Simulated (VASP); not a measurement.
Set up this calculation in VASP 6.6.1, as the native input.

```yaml
Task: single point
Functional: r2SCAN
Potentials_or_basis: VASP PAW PBE potentials, release 64 (Li_sv, In_d, Pt)
Cutoff: 520 eV
k_mesh: 8 × 8 × 10
Occupations: fermi-dirac, width 0.1 eV
Spin: no spin polarisation
Dipole_correction: no
Further_INCAR_settings: ALGO = Normal; EDIFF = 1e-06; NBANDS = 20
```

LiInPt:

```
CELL_PARAMETERS angstrom
4.40252 0.00000 0.00000
-2.20126 3.81270 0.00000
0.00000 0.00000 2.89606
ATOMIC_POSITIONS crystal
Li 0.00000 0.00000 0.00000
In 0.33333 0.66667 0.50000
Pt 0.66667 0.33333 0.00000
```

The input as run:

POSCAR

```
LiInPt
1.0
    4.4025236982      0.0000000000      0.0000000000
   -2.2012613533      3.8126974639      0.0000000000
    0.0000000000      0.0000000000      2.8960579657
Li In Pt
1 1 1
Direct
    0.0000000000      0.0000000000      0.0000000000
    0.3333333333      0.6666666667      0.5000000000
    0.6666666667      0.3333333333      0.0000000000
```

INCAR.step1

```
SYSTEM = LiInPt
PREC = Accurate
ENCUT = 520
ISMEAR = -1
SIGMA = 0.1
LREAL = .False.
LASPH = .True.
NELM = 80
NBANDS = 20
GGA = PE
ALGO = Normal
EDIFF = 1E-4
LWAVE = .True.
LCHARG = .False.
```

INCAR.step2

```
SYSTEM = LiInPt
PREC = Accurate
ENCUT = 520
EDIFF = 1E-6
ISMEAR = -1
SIGMA = 0.1
LREAL = .False.
LASPH = .True.
NELM = 80
ALGO = Normal
ISIF = 2
LWAVE = .False.
LCHARG = .False.
METAGGA = R2SCAN
LMIXTAU = .True.
NBANDS = 20
ISTART = 1
```

KPOINTS

```
Automatic mesh
0
Gamma
  8 8 10
  0 0 0
```

Potentials or basis: VASP PAW PBE potentials, release 64 (Li_sv, In_d, Pt).

Command:

```console
$ cat potpaw_PBE.64/Li_sv/POTCAR potpaw_PBE.64/In_d/POTCAR potpaw_PBE.64/Pt/POTCAR > POTCAR
$ cp INCAR.step1 INCAR
$ mpirun -np 1 vasp_std > vasp.out
$ cp INCAR.step2 INCAR
$ mpirun -np 1 vasp_std > vasp.out
```

It gave:

```json
{"Band gap on the k mesh": "zero (band 13 reaches 11.59 eV, above the bottom of band 14 at 6.37 eV)"}
```

Caveat: spin-orbit coupling is left out, which moves the levels of the heavy elements.

It took 2.5 min on 1 thread of Intel(R) Xeon(R) Platinum 8559C (Emerald Rapids) (shared host), peak memory 0.22 GiB.
